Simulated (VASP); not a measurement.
# Shielding tensors and field gradients of CdF2, part 3 of 3

Wanted: the shieldings and field gradients at the nuclei of CdF2. The cell has space group Pnma, a computed entry that need not be the common form of this compound. The start is a computed cell from the Materials Project.

VASP 6.6.1, plane waves and PAW; the level of theory is named at each step.

So far. Step 2 (Ground state): The cell has a gap of 2.68 eV on this mesh and a pressure of -6.0 GPa, which holds the misfit of the given cell and coordinates with this functional, and any error of cutoff, mesh and data sets. Spin-orbit coupling is left out, which can shift or reorder these edges. Forces of up to 0.12 eV/Å remain in these settings, with PBE data sets under LDA.

## 3. Shielding tensors (continued)

Level of this step: chemical shifts by linear response (GIPAW), LDA; plane waves and PAW (Cd, F) (VASP).

Parts of OUTCAR (step 3):

```text
 Found     60 irreducible k-points:

   k-points           NKPTS =     60   k-points in BZ     NKDIM =     60   number of bands    NBANDS=     64

   NELECT =     104.0000    total number of electrons

  Total       -5.3853870     -5.3081488     -5.4635605      0.0000000      0.0000000      0.0000000
  in kB      -59.6640649    -58.8083527    -60.5301403      0.0000000      0.0000000      0.0000000
  external PRESSURE =     -59.6675193 kB  Pullay stress =       0.0000000 kB

 POSITION                                       TOTAL-FORCE (eV/Angst)
 -----------------------------------------------------------------------------------
      4.40288      2.67016      4.23342         0.073459     -0.000000     -0.061622
      1.48060      2.67016      6.19160         0.073459     -0.000000      0.061622
      1.44169      0.89005      2.71659        -0.073459      0.000000      0.061622
      4.36398      0.89005      0.75842        -0.073459      0.000000     -0.061622
      5.75273      2.67016      2.33823         0.034386      0.000000      0.116471
      2.83045      2.67016      1.13678         0.034386      0.000000     -0.116471
      0.09184      0.89005      4.61178        -0.034386      0.000000     -0.116471
      3.01413      0.89005      5.81324        -0.034386      0.000000      0.116471
      5.01667      2.67016      6.40774         0.036260     -0.000000     -0.021328
      2.09439      2.67016      4.01728         0.036260      0.000000      0.021328
      0.82790      0.89005      0.54227        -0.036260      0.000000      0.021328
      3.75019      0.89005      2.93274        -0.036260      0.000000     -0.021328
 -----------------------------------------------------------------------------------
    total drift:                                0.000000     -0.000000      0.000000

 Electric field gradients after diagonalization (V/A^2)
 (convention: |V_zz| > |V_xx| > |V_yy|)
----------------------------------------------------------------------
 ion       V_xx      V_yy      V_zz     asymmetry (V_yy - V_xx)/ V_zz
----------------------------------------------------------------------
   1      21.764     7.535   -29.298       0.486
   2      21.764     7.535   -29.298       0.486
   3      21.764     7.535   -29.298       0.486
   4      21.764     7.535   -29.298       0.486
   5      12.847     6.204   -19.050       0.349
   6      12.847     6.204   -19.050       0.349
   7      12.847     6.204   -19.050       0.349
   8      12.847     6.204   -19.050       0.349
   9     -17.874    -9.522    27.396       0.305
  10     -17.874    -9.522    27.396       0.305
  11     -17.874    -9.522    27.396       0.305
  12     -17.874    -9.522    27.396       0.305
----------------------------------------------------------------------

  ORBITAL MAGNETIC SUSCEPTIBILITY, excluding core contribution
 -------------------------------------------------------------
  Approximate magnetic susceptibility, pGv (10^-6 cm^3/mole)
     1       -104.453481          0.000000          0.000000
     2         -0.000000       -105.065720          0.000000
     3          0.000000          0.000000       -105.154013
 -------------------------------------------------------------
  Approximate magnetic susceptibility, vGv (10^-6 cm^3/mole)
     1        -96.884948          0.000000          0.000000
     2          0.000000        -97.823263          0.000000
     3          0.000000          0.000000        -97.297091

  CSA tensor (J. Mason, Solid State Nucl. Magn. Reson. 2, 285 (1993))
  for chemical shielding  (including the isotropic core contribution)

  BDIR labels direction of applied magnetic field (i.e. B0)
  For BDIR==1, B0 along x-axis, etc.
  Induced field listed along cartesian directions for each BDIR
 ------------------------------------------------------------------------------------------
                 EXCLUDING G=0 CONTRIBUTION              INCLUDING G=0 CONTRIBUTION
 ------------------------------------------------------------------------------------------
  ion  BDIR            X           Y           Z                X           Y           Z
          (   iso_shield        span        skew ) (   iso_shield        span        skew )
 ------------------------------------------------------------------------------------------
    1     1    3888.4384      0.0000     40.7016        3901.8099      0.0000     40.7016
          2       0.0000   3865.6352     -0.0000           0.0000   3879.0655     -0.0000
          3      47.0917      0.0000   3909.7959          47.0917      0.0000   3923.2347
          (    3887.9565     90.3538      0.7411 ) (    3901.3701     90.3698      0.7404 )

    2     1    3888.4384     -0.0000    -40.7016        3901.8099     -0.0000    -40.7016
          2       0.0000   3865.6352     -0.0000           0.0000   3879.0655     -0.0000
          3     -47.0917      0.0000   3909.7959         -47.0917      0.0000   3923.2347
          (    3887.9565     90.3538      0.7411 ) (    3901.3701     90.3698      0.7404 )

    3     1    3888.4384     -0.0000     40.7016        3901.8099     -0.0000     40.7016
          2       0.0000   3865.6352     -0.0000           0.0000   3879.0655     -0.0000
          3      47.0917      0.0000   3909.7959          47.0917      0.0000   3923.2347
          (    3887.9565     90.3538      0.7411 ) (    3901.3701     90.3698      0.7404 )

    4     1    3888.4384      0.0000    -40.7016        3901.8099      0.0000    -40.7016
          2       0.0000   3865.6352     -0.0000           0.0000   3879.0655     -0.0000
          3     -47.0917      0.0000   3909.7959         -47.0917      0.0000   3923.2347
          (    3887.9565     90.3538      0.7411 ) (    3901.3701     90.3698      0.7404 )

    5     1     268.0473      0.0000     -7.7776         281.4187      0.0000     -7.7776
          2       0.0000    292.1267      0.0000           0.0000    305.5571      0.0000
          3      -7.0422     -0.0000    299.7593          -7.0422     -0.0000    313.1981
          (     286.6444     35.0040     -0.4699 ) (     300.0580     35.0650     -0.4705 )

    6     1     268.0473      0.0000      7.7776         281.4187      0.0000      7.7776
          2       0.0000    292.1267      0.0000           0.0000    305.5571      0.0000
          3       7.0422      0.0000    299.7593           7.0422      0.0000    313.1981
          (     286.6444     35.0040     -0.4699 ) (     300.0580     35.0650     -0.4705 )

    7     1     268.0473      0.0000     -7.7776         281.4187      0.0000     -7.7776
          2       0.0000    292.1267      0.0000           0.0000    305.5571      0.0000
          3      -7.0422     -0.0000    299.7593          -7.0422     -0.0000    313.1981
          (     286.6444     35.0040     -0.4699 ) (     300.0580     35.0650     -0.4705 )

    8     1     268.0473      0.0000      7.7776         281.4187      0.0000      7.7776
          2       0.0000    292.1267      0.0000           0.0000    305.5571      0.0000
          3       7.0422      0.0000    299.7593           7.0422      0.0000    313.1981
          (     286.6444     35.0040     -0.4699 ) (     300.0580     35.0650     -0.4705 )

    9     1     303.6534      0.0000      3.7433         317.0249      0.0000      3.7433
          2       0.0000    288.9840     -0.0000           0.0000    302.4144     -0.0000
          3      -0.0685      0.0000    275.2777          -0.0685      0.0000    288.7165
          (     289.3051     28.6127      0.0337 ) (     302.7186     28.5459      0.0320 )

   10     1     303.6534      0.0000     -3.7433         317.0249      0.0000     -3.7433
          2      -0.0000    288.9840     -0.0000          -0.0000    302.4144     -0.0000
          3       0.0685      0.0000    275.2777           0.0685      0.0000    288.7165
          (     289.3051     28.6127      0.0337 ) (     302.7186     28.5459      0.0320 )

   11     1     303.6534     -0.0000      3.7433         317.0249     -0.0000      3.7433
          2       0.0000    288.9840     -0.0000           0.0000    302.4144     -0.0000
          3      -0.0685      0.0000    275.2777          -0.0685      0.0000    288.7165
          (     289.3051     28.6127      0.0337 ) (     302.7186     28.5459      0.0320 )

   12     1     303.6534     -0.0000     -3.7433         317.0249     -0.0000     -3.7433
          2       0.0000    288.9840     -0.0000           0.0000    302.4144     -0.0000
          3       0.0685      0.0000    275.2777           0.0685      0.0000    288.7165
          (     289.3051     28.6127      0.0337 ) (     302.7186     28.5459      0.0320 )
 ------------------------------------------------------------------------------------------

[... 7 parts as in an earlier step ...]

[... 2 further parts left out ...]
```

The atoms bear forces, and field gradients depend strongly on their positions.

Numbers from this step:

```yaml
free_energy_toten: -50.4861 eV
fermi_energy: -1.241 eV
pressure: -5.967 GPa
gap_on_the_k_mesh: 2.679 eV
least_direct_gap_on_the_k_mesh: 2.719 eV
```

Valence and core; the G = 0 term is that of a spherical sample. NMR shielding, by row:

| atom | isotropic shielding (ppm) | span (ppm) | skew | isotropic shielding without the G = 0 term (ppm) |
| --- | --- | --- | --- | --- |
| Cd1 | 3901 | 90.37 | 0.7404 | 3888 |
| Cd2 | 3901 | 90.37 | 0.7404 | 3888 |
| Cd3 | 3901 | 90.37 | 0.7404 | 3888 |
| Cd4 | 3901 | 90.37 | 0.7404 | 3888 |
| F5 | 300.1 | 35.06 | -0.4705 | 286.6 |
| F6 | 300.1 | 35.06 | -0.4705 | 286.6 |
| F7 | 300.1 | 35.06 | -0.4705 | 286.6 |
| F8 | 300.1 | 35.06 | -0.4705 | 286.6 |
| F9 | 302.7 | 28.55 | 0.032 | 289.3 |
| F10 | 302.7 | 28.55 | 0.032 | 289.3 |
| F11 | 302.7 | 28.55 | 0.032 | 289.3 |
| F12 | 302.7 | 28.55 | 0.032 | 289.3 |

Electric field gradients, by row:

| atom | Vxx (V/Å²) | Vyy (V/Å²) | Vzz (V/Å²) | asymmetry |
| --- | --- | --- | --- | --- |
| Cd1 | 21.76 | 7.535 | -29.3 | 0.486 |
| Cd2 | 21.76 | 7.535 | -29.3 | 0.486 |
| Cd3 | 21.76 | 7.535 | -29.3 | 0.486 |
| Cd4 | 21.76 | 7.535 | -29.3 | 0.486 |
| F5 | 12.85 | 6.204 | -19.05 | 0.349 |
| F6 | 12.85 | 6.204 | -19.05 | 0.349 |
| F7 | 12.85 | 6.204 | -19.05 | 0.349 |
| F8 | 12.85 | 6.204 | -19.05 | 0.349 |
| F9 | -17.87 | -9.522 | 27.4 | 0.305 |
| F10 | -17.87 | -9.522 | 27.4 | 0.305 |
| F11 | -17.87 | -9.522 | 27.4 | 0.305 |
| F12 | -17.87 | -9.522 | 27.4 | 0.305 |

## 4. Summary of results

```json
{
  "Cd, isotropic shielding": "3901.4 ppm",
  "F, isotropic shielding": "300.1, 302.7 ppm"
}
```

What this shows: At LDA the isotropic shieldings are Cd 3901.4 ppm; F 300.1, 302.7 ppm. The widest tensor is that of Cd1, with a span (largest less smallest principal value) of 90.4 ppm. The largest field gradient is Vzz = -29.3 V/Å² at Cd1. Shifts were not obtained, since a shift is the shielding of a reference compound, computed alike, less these values; differences between sites of one element need no reference, and the more shielded site has the lower shift. The G = 0 term is the part set by the sample's shape, taken here for a sphere. Spin-orbit effects on the shifts of and near heavy atoms are left out. No finer mesh was run. The cell has space group Pnma, a computed entry that need not be the common form of this compound. The given cell is kept, although it stands at -6.0 GPa at LDA and ENCUT = 520 eV, which holds the mismatch of the given cell with this functional and any basis-set error. The atoms weren't relaxed and carry forces of up to 0.12 eV/Å at LDA in the first shielding run, so the numbers belong to the given coordinates, and a relaxation would change them.

Measured cost of the runs behind these results (VASP, LDA, CdF2, 12 atoms, cutoff 520 eV), all on 8 MPI ranks of Intel Xeon 6975P-C (Granite Rapids), shared host:

| run | k-mesh | wall time |
| --- | --- | --- |
| SCF | 3×5×3 | 12 s |
| NMR shieldings and field gradients | 6×8×4 | 34 min |

[Lines on the potential files, build, host, timing and source positions are cut from VASP's logs without a mark.]

[Logs are printed without paths, hosts, clocks, repeated set-up lines and the standing remarks that a program may print on its own settings, such as how far it seeks lower states.]

[Hosts, paths, dates, database ids (printed as entryN), source tags and the programs' standing remarks are cut or masked in the printed files.]
